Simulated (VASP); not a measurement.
# BaNa4O3 (Pm-3m) in VASP: further runs

Runs on BaNa4O3. Level: PBE. Tasks: single point, relaxation of cell and atoms.

Program: VASP 6.6.1. These are calculated values, not measurements. Logs are shortened: lines on timing, memory, paths and dates and some standing lists are left out, and cuts for length are marked.

**1. The cell of the first run**

The structure is cubic, space group Pm-3m (No. 221). Conventional cell: a = 5.250 Å, b = 5.250 Å, c = 5.250 Å, α = 90.00°, β = 90.00°, γ = 90.00°. Within 3.5 Å of Na (site symmetry 4/mmm) lie 2 Na at 2.63 Å and 4 O at 2.63 Å. Within 3.5 Å of Na (site symmetry m-3m) lie 6 Na at 2.63 Å. Within 3.5 Å of Ba (site symmetry m-3m) lie 6 O at 2.63 Å. Within 3.5 Å of O (site symmetry 4/mmm) lie 4 Na at 2.63 Å and 2 Ba at 2.63 Å.

The cell was generated, and may not be a known phase.

**2. Single point, PBE**

INCAR reads:

```
PREC = Accurate
ENCUT = 600
EDIFF = 1E-6
ISMEAR = 0
SIGMA = 0.15
LREAL = False
LASPH = True
NELM = 120
ALGO = Normal
ISIF = 2
LWAVE = False
LCHARG = True
GGA = PE
LELF = True
LVHAR = True
NBANDS = 38
GGA_COMPAT = False
```

KPOINTS reads:

```
regular mesh
0
Gamma
  2 2 2
```

POSCAR reads:

```
BaNa4O3
1.0
    5.2502323023      0.0000000000      0.0000000000
    0.0000000000      5.2502323023      0.0000000000
    0.0000000000      0.0000000000      5.2502323023
Na Ba O
4 1 3
Direct
    0.0000000000      0.5000000000      0.5000000000
    0.5000000000      0.0000000000      0.5000000000
    0.5000000000      0.5000000000      0.0000000000
    0.5000000000      0.5000000000      0.5000000000
    0.0000000000      0.0000000000      0.0000000000
    0.5000000000      0.0000000000      0.0000000000
    0.0000000000      0.5000000000      0.0000000000
    0.0000000000      0.0000000000      0.5000000000
```

Potentials or basis: VASP PAW PBE potentials, release 64 (Na_pv, Ba_sv, O).

On the command line:

```bash
cat potpaw_PBE.64/Na_pv/POTCAR potpaw_PBE.64/Ba_sv/POTCAR potpaw_PBE.64/O/POTCAR > POTCAR
mpirun -np 1 vasp_std > vasp.out
```

OUTCAR:

```text
PREC = Accurate
   ENCUT = 600
   EDIFF = 1E-6
   ISMEAR = 0
   LREAL = False
   LASPH = True
   NELM = 120
   ISIF = 2
   GGA = PE

 ion  position               nearest neighbor table
   1  0.000  0.500  0.500-   4 2.63   4 2.63   5 3.71   5 3.71   5 3.71   5 3.71
   2  0.500  0.000  0.500-   4 2.63   4 2.63   5 3.71   5 3.71   5 3.71   5 3.71
   3  0.500  0.500  0.000-   4 2.63   4 2.63   5 3.71   5 3.71   5 3.71   5 3.71
   4  0.500  0.500  0.500-   1 2.63   2 2.63   3 2.63   3 2.63   2 2.63   1 2.63
   5  0.000  0.000  0.000-   6 2.63   7 2.63   8 2.63   8 2.63   7 2.63   6 2.63   1 3.71   2 3.71
                             1 3.71   1 3.71   3 3.71   2 3.71   1 3.71   2 3.71   3 3.71   3 3.71
   6  0.500  0.000  0.000-   5 2.63   5 2.63
   7  0.000  0.500  0.000-   5 2.63   5 2.63
   8  0.000  0.000  0.500-   5 2.63   5 2.63

  LATTYP: Found a simple cubic cell.
 ALAT       =     5.2502323023

  Lattice vectors:

 A1 = (   5.2502323023,   0.0000000000,   0.0000000000)
 A2 = (   0.0000000000,   5.2502323023,   0.0000000000)
 A3 = (   0.0000000000,   0.0000000000,   5.2502323023)

Analysis of symmetry for initial positions (statically):
=====================================================================
 Subroutine PRICEL returns:
 Original cell was already a primitive cell.

 Routine SETGRP: Setting up the symmetry group for a
 simple cubic supercell.

 Subroutine GETGRP returns: Found 48 space group operations
 (whereof 48 operations were pure point group operations)
 out of a pool of 48 trial point group operations.

The static configuration has the point symmetry O_h .

Analysis of symmetry for dynamics (positions and initial velocities):
=====================================================================
 Subroutine PRICEL returns:
 Original cell was already a primitive cell.

 Routine SETGRP: Setting up the symmetry group for a
 simple cubic supercell.

 Subroutine GETGRP returns: Found 48 space group operations
 (whereof 48 operations were pure point group operations)
 out of a pool of 48 trial point group operations.

The dynamic configuration has the point symmetry O_h .

 Subroutine INISYM returns: Found 48 space group operations
 (whereof 48 operations are pure point group operations),
 and found     1 'primitive' translations

----------------------------------------------------------------------------------------

                                     Primitive cell

  volume of cell :     144.7223

  direct lattice vectors                    reciprocal lattice vectors
     5.250232302  0.000000000  0.000000000     0.190467763  0.000000000  0.000000000
     0.000000000  5.250232302  0.000000000     0.000000000  0.190467763  0.000000000
     0.000000000  0.000000000  5.250232302     0.000000000  0.000000000  0.190467763

  length of vectors
     5.250232302  5.250232302  5.250232302     0.190467763  0.190467763  0.190467763

  position of ions in fractional coordinates (direct lattice)
     0.000000000  0.500000000  0.500000000
     0.500000000  0.000000000  0.500000000
     0.500000000  0.500000000  0.000000000
     0.500000000  0.500000000  0.500000000
     0.000000000  0.000000000  0.000000000
     0.500000000  0.000000000  0.000000000
     0.000000000  0.500000000  0.000000000
     0.000000000  0.000000000  0.500000000

  ion indices of the primitive-cell ions
   primitive index   ion index
                 1           1
                 2           2
                 3           3
                 4           4
                 5           5
                 6           6
                 7           7
                 8           8

----------------------------------------------------------------------------------------

 KPOINTS: regular mesh

Automatic generation of k-mesh.
 Grid dimensions read from file:
 generate k-points for:    2    2    2

 Generating k-lattice:

  Cartesian coordinates                     Fractional coordinates (reciprocal lattice)
     0.095233881  0.000000000  0.000000000     0.500000000  0.000000000  0.000000000
     0.000000000  0.095233881  0.000000000     0.000000000  0.500000000  0.000000000
     0.000000000  0.000000000  0.095233881     0.000000000  0.000000000  0.500000000

  Length of vectors
     0.095233881  0.095233881  0.095233881

  Shift w.r.t. Gamma in fractional coordinates (k-lattice)
     0.000000000  0.000000000  0.000000000

 Subroutine IBZKPT returns following result:
 ===========================================

 Found      4 irreducible k-points:

 Following reciprocal coordinates:
            Coordinates               Weight
  0.000000  0.000000  0.000000      1.000000
  0.500000  0.000000  0.000000      3.000000
  0.500000  0.500000  0.000000      3.000000
  0.500000  0.500000  0.500000      1.000000
   k-points           NKPTS =      4   k-points in BZ     NKDIM =      4   number of bands    NBANDS=     38
   number of dos      NEDOS =    301   number of ions     NIONS =      8
   total plane-waves  NPLWV =  74088
   dimension x,y,z NGX =    42 NGY =   42 NGZ =   42
   dimension x,y,z NGXF=    84 NGYF=   84 NGZF=   84
   ions per type =               4   1   3
   NGX,Y,Z   is equivalent  to a cutoff of  13.30, 13.30, 13.30 a.u.
   NGXF,Y,Z  is equivalent  to a cutoff of  26.60, 26.60, 26.60 a.u.
 SYSTEM =  unknown system
   PREC   = accura    normal or accurate (medium, high low for compatibility)
   ISTART =      0    job   : 0-new  1-cont  2-samecut
   ICHARG =      2    charge: 1-file 2-atom 10-const
   ISPIN  =      1    spin polarized calculation?
   LNONCOLLINEAR =      F non collinear calculations
   LSORBIT =      F    spin-orbit coupling
   LASPH  =      T    aspherical Exc in radial PAW
   ENCUT  =  600.0 eV  44.10 Ry    6.64 a.u.  10.49 10.49 10.49*2*pi/ulx,y,z
   NELM   =    120;   NELMIN=  2; NELMDL= -5     # of ELM steps
   EDIFF  = 0.1E-05   stopping-criterion for ELM
   LREAL  =      F    real-space projection
   EDIFFG = 0.1E-04   stopping-criterion for IOM
   NSW    =      0    number of steps for IOM
   IBRION =     -1    ionic relax: 0-MD 1-quasi-New 2-CG
   NFREE  =      0    steps in history (QN), initial steepest desc. (CG)
   ISIF   =      2    stress and relaxation
   ISYM   =      2    0-nonsym 1-usesym 2-fastsym
   POTIM  = 0.5000    time-step for ionic-motion
   TEBEG  =    0.0;   TEEND  =   0.0 temperature during run
   PSTRESS=    0.0 pullay stress
   NELECT =      56.0000    total number of electrons
   NUPDOWN=      -1.0000    fix difference up-down
   EMIN   =  10.00;   EMAX   =-10.00  energy-range for DOS
   EFERMI =   0.00;   METHOD = LEGACY
   ISMEAR =     0;   SIGMA  =   0.15  broadening in eV -4-tet -1-fermi 0-gaus
   EFERMI_NEDOS =   21; number of points for ismear=-14 and -15
   IALGO  =     38    algorithm
   IMIX   =      4    mixing-type and parameters
     AMIX     =   0.40;   BMIX     =  1.00
     AMIX_MAG =   1.60;   BMIX_MAG =  1.00
  volume/ion in A,a.u.               =      18.09       122.08
  Fermi-wavevector in a.u.,A,eV,Ry     =   1.192959  2.254366 19.363159  1.423152
  Thomas-Fermi vector in A             =   2.328985
   LORBIT       =      0    0 simple, 1 ext, 2 COOP (PROOUT), +10 PAW based schemes
   GGA     = PE    functional components
   LHFCALC =     F    Hartree Fock is set to
   AEXX    =    0.0000 exact exchange contribution
   IVDW    =     0    specifies the selected vdW correction
   LEPSILON=     F    determine dielectric tensor
   LRPA    =     F    only Hartree local field effects (RPA)
 non-spin polarized calculation
 Gauss-broadening in eV      SIGMA  =   0.15
  energy-cutoff  :      600.00
  volume of cell :      144.72
 maximum number of plane-waves:      4828
 NGX is ok and might be reduce to    42
   NGX = 21   NGY = 21   NGZ = 21

 number of electron      55.9999937 magnetization

 Free energy of the ion-electron system (eV)
  ---------------------------------------------------
  ext. energy  EPLUGINS =         0.00000000
  ---------------------------------------------------
  free energy    TOTEN  =       -29.92397850 eV

  energy without entropy =      -29.86080804  energy(sigma->0) =      -29.89239327

 E-fermi :   1.6336     XC(G=0):  -8.7271

 val. band max:        1.4982738922   @ k =   0.0000   0.0000   0.0000
 cond. band min:       1.7235029302   @ k =   0.5000   0.5000   0.5000
 fundamental gap:      0.2252290380
 Fermi energy:         1.6335910844

 k-point     1 :       0.0000    0.0000    0.0000
  band No.  band energies     occupation
      1     -25.6502      2.00000
      2     -25.6502      2.00000
      3     -25.6502      2.00000
      4     -23.2616      2.00000
      5     -22.7559      2.00000
      6     -22.7559      2.00000
[... 30 lines left out ...]
     37       7.0985      0.00000
     38       9.1433      0.00000

 k-point     2 :       0.5000    0.0000    0.0000
  band No.  band energies     occupation
      1     -25.6500      2.00000
      2     -25.6500      2.00000
      3     -25.6373      2.00000
      4     -23.2512      2.00000
      5     -22.7740      2.00000
      6     -22.7557      2.00000
[... 30 lines left out ...]
     37       8.7679      0.00000
     38       8.9311      0.00000

 k-point     3 :       0.5000    0.5000    0.0000
  band No.  band energies     occupation
      1     -25.6498      2.00000
      2     -25.6371      2.00000
      3     -25.6371      2.00000
      4     -23.2369      2.00000
      5     -22.7863      2.00000
      6     -22.7615      2.00000
[... 30 lines left out ...]
     37       9.9830      0.00000
     38      10.8278      0.00000

 k-point     4 :       0.5000    0.5000    0.5000
  band No.  band energies     occupation
      1     -25.6369      2.00000
      2     -25.6369      2.00000
      3     -25.6369      2.00000
      4     -23.2180      2.00000
      5     -22.7986      2.00000
      6     -22.7615      2.00000
[... 30 lines left out ...]
     37       9.7409      0.00000
     38       9.7427      0.00000

------------------------ aborting loop because EDIFF is reached ----------------------------------------

  FORCE on cell =-STRESS in cart. coord.  units (eV):
  Direction    XX          YY          ZZ          XY          YZ          ZX
  --------------------------------------------------------------------------------------
  -------------------------------------------------------------------------------------
  Total        1.0094007      1.0094007      1.0094007      0.0000000      0.0000000      0.0000000
  in kB       11.1747707     11.1747707     11.1747707      0.0000000      0.0000000      0.0000000
  external PRESSURE =      11.1747707 kB  Pullay stress =       0.0000000 kB

 VOLUME and BASIS-vectors are now :
 -----------------------------------------------------------------------------
  energy-cutoff  :      600.00
  volume of cell :      144.72
      direct lattice vectors                 reciprocal lattice vectors
     5.250232302  0.000000000  0.000000000     0.190467763  0.000000000  0.000000000
     0.000000000  5.250232302  0.000000000     0.000000000  0.190467763  0.000000000
     0.000000000  0.000000000  5.250232302     0.000000000  0.000000000  0.190467763

 POSITION                                       TOTAL-FORCE (eV/Angst)
 -----------------------------------------------------------------------------------
      0.00000      2.62512      2.62512         0.000000      0.000000      0.000000
      2.62512      0.00000      2.62512         0.000000      0.000000      0.000000
      2.62512      2.62512      0.00000         0.000000      0.000000      0.000000
      2.62512      2.62512      2.62512         0.000000      0.000000      0.000000
      0.00000      0.00000      0.00000         0.000000      0.000000      0.000000
      2.62512      0.00000      0.00000         0.000000      0.000000      0.000000
      0.00000      2.62512      0.00000         0.000000      0.000000      0.000000
      0.00000      0.00000      2.62512         0.000000      0.000000      0.000000
 -----------------------------------------------------------------------------------
    total drift:                                0.000000      0.000000     -0.000000

  FREE ENERGIE OF THE ION-ELECTRON SYSTEM (eV)
  ---------------------------------------------------
  free  energy   TOTEN  =       -29.9239785017 eV

  energy  without entropy=      -29.8608080367  energy(sigma->0) =      -29.89239327
```

It took 55 s on 1 thread of Intel Xeon 8481C, shared host; peak memory 0.26 GiB.

Results:

```
Free energy            : -29.9240 eV
Pressure               : 1.1 GPa
Band gap on the k mesh : zero (filled and empty bands touch)
```

Caveat: the k points lie up to 0.60 Å⁻¹ apart; semilocal functionals underestimate gaps, and a narrow one can read as zero; spin-orbit coupling is left out, which moves the levels of the heavy elements.

**3. Relaxation of cell and atoms, PBE**

This run uses another cell than the first one, of 17.38 Å³/atom.

INCAR reads:

```
SYSTEM = BaNa4O3
PREC     = Accurate       ! precision mode
ENCUT    = 600            ! plane-wave cutoff, eV
EDIFF    = 1E-7           ! SCF threshold, eV
ISMEAR   = 0              ! smearing method
SIGMA    = 0.15           ! smearing width, eV
LREAL    = .FALSE.        ! projectors in reciprocal space
LASPH    = .TRUE.         ! aspherical terms in the spheres
NELM     = 120            ! most SCF steps
ALGO     = Normal         ! electronic algorithm
ISIF     = 3              ! what is computed and relaxed
LWAVE    = .FALSE.        ! write WAVECAR
LCHARG   = .FALSE.        ! write CHGCAR
GGA      = PE             ! functional
IBRION   = 2              ! ionic algorithm
NSW      = 36             ! ionic steps
EDIFFG   = -0.08          ! ionic threshold
GGA_COMPAT= .FALSE.      
NELMIN   = 4
```

KPOINTS reads:

```
Automatic mesh
0
G
  3 3 3
  0 0 0
```

POSCAR reads:

```
BaNa4O3
1.0
    5.1810658700      0.0000000000      0.0000000000
    0.0000000000      5.1810658700      0.0000000000
    0.0000000000      0.0000000000      5.1810658700
Na Ba O
4 1 3
Direct
    0.5000000000      0.0000000000      0.0000000000
    0.5000000000      0.5000000000      0.5000000000
    0.0000000000      0.0000000000      0.5000000000
    0.0000000000      0.5000000000      0.0000000000
    0.0000000000      0.0000000000      0.0000000000
    0.0000000000      0.5000000000      0.5000000000
    0.5000000000      0.5000000000      0.0000000000
    0.5000000000      0.0000000000      0.5000000000
```

Potentials or basis: VASP PAW PBE potentials, release 64 (Na_pv, Ba_sv, O).

On the command line:

```bash
cat potpaw_PBE.64/Na_pv/POTCAR potpaw_PBE.64/Ba_sv/POTCAR potpaw_PBE.64/O/POTCAR > POTCAR
mpirun -np 1 vasp_std > vasp.out
```

Wall time 66 s (1 thread of Intel Xeon (Emerald Rapids), shared host); peak memory 0.27 GiB.

Results (log left out):

```
Free energy                           : -24.5395 eV
Relaxed volume                        : 17.17 Å³/atom
Relaxed cell                          : a = 5.159 Å, b = 5.159 Å, c = 5.159 Å, α = 90.00°, β = 90.00°, γ = 90.00°
Space group after relaxing (to 0.1 Å) : Pm-3m (No. 221)
Energy gained by relaxing             : 0.8 meV/atom
Ionic steps                           : 2
Pressure after relaxing               : -0.4 GPa
Band gap on the k mesh                : 0.80 eV (least direct gap 0.82 eV)
```

The path:
```tsv
step	energy change (eV)	largest force (eV/Å)	pressure (GPa)	volume (Å³)
1	0.0000	0.0000	-0.80	139.08
2	-0.0063	0.0000	-0.36	137.34
```

Final structure:
```
Na Ba O
1.0
     5.15940    0.00000    0.00000
     0.00000    5.15940    0.00000
     0.00000    0.00000    5.15940
Na Ba O
4 1 3
Direct
  0.50000 0.00000 0.00000
  0.50000 0.50000 0.50000
  0.00000 0.00000 0.50000
  0.00000 0.50000 0.00000
  0.00000 0.00000 0.00000
  0.00000 0.50000 0.50000
  0.50000 0.50000 0.00000
  0.50000 0.00000 0.50000
```

Levels at points of the mesh, in eV from the valence-band top:
```tsv
k point	band 26	band 27	band 28	band 29	band 30	band 31
(0.00, 0.00, 0.00)	-0.03	-0.03	-0.03	0.80	0.98	0.98
```

Caveat: semilocal functionals underestimate gaps, and a narrow one can read as zero; spin-orbit coupling is left out, which moves the levels of the heavy elements; an odd mesh through Γ misses points on the zone boundary, where band edges can lie.

The gap in the log of VASP goes by the Fermi energy; the results here count the filled bands.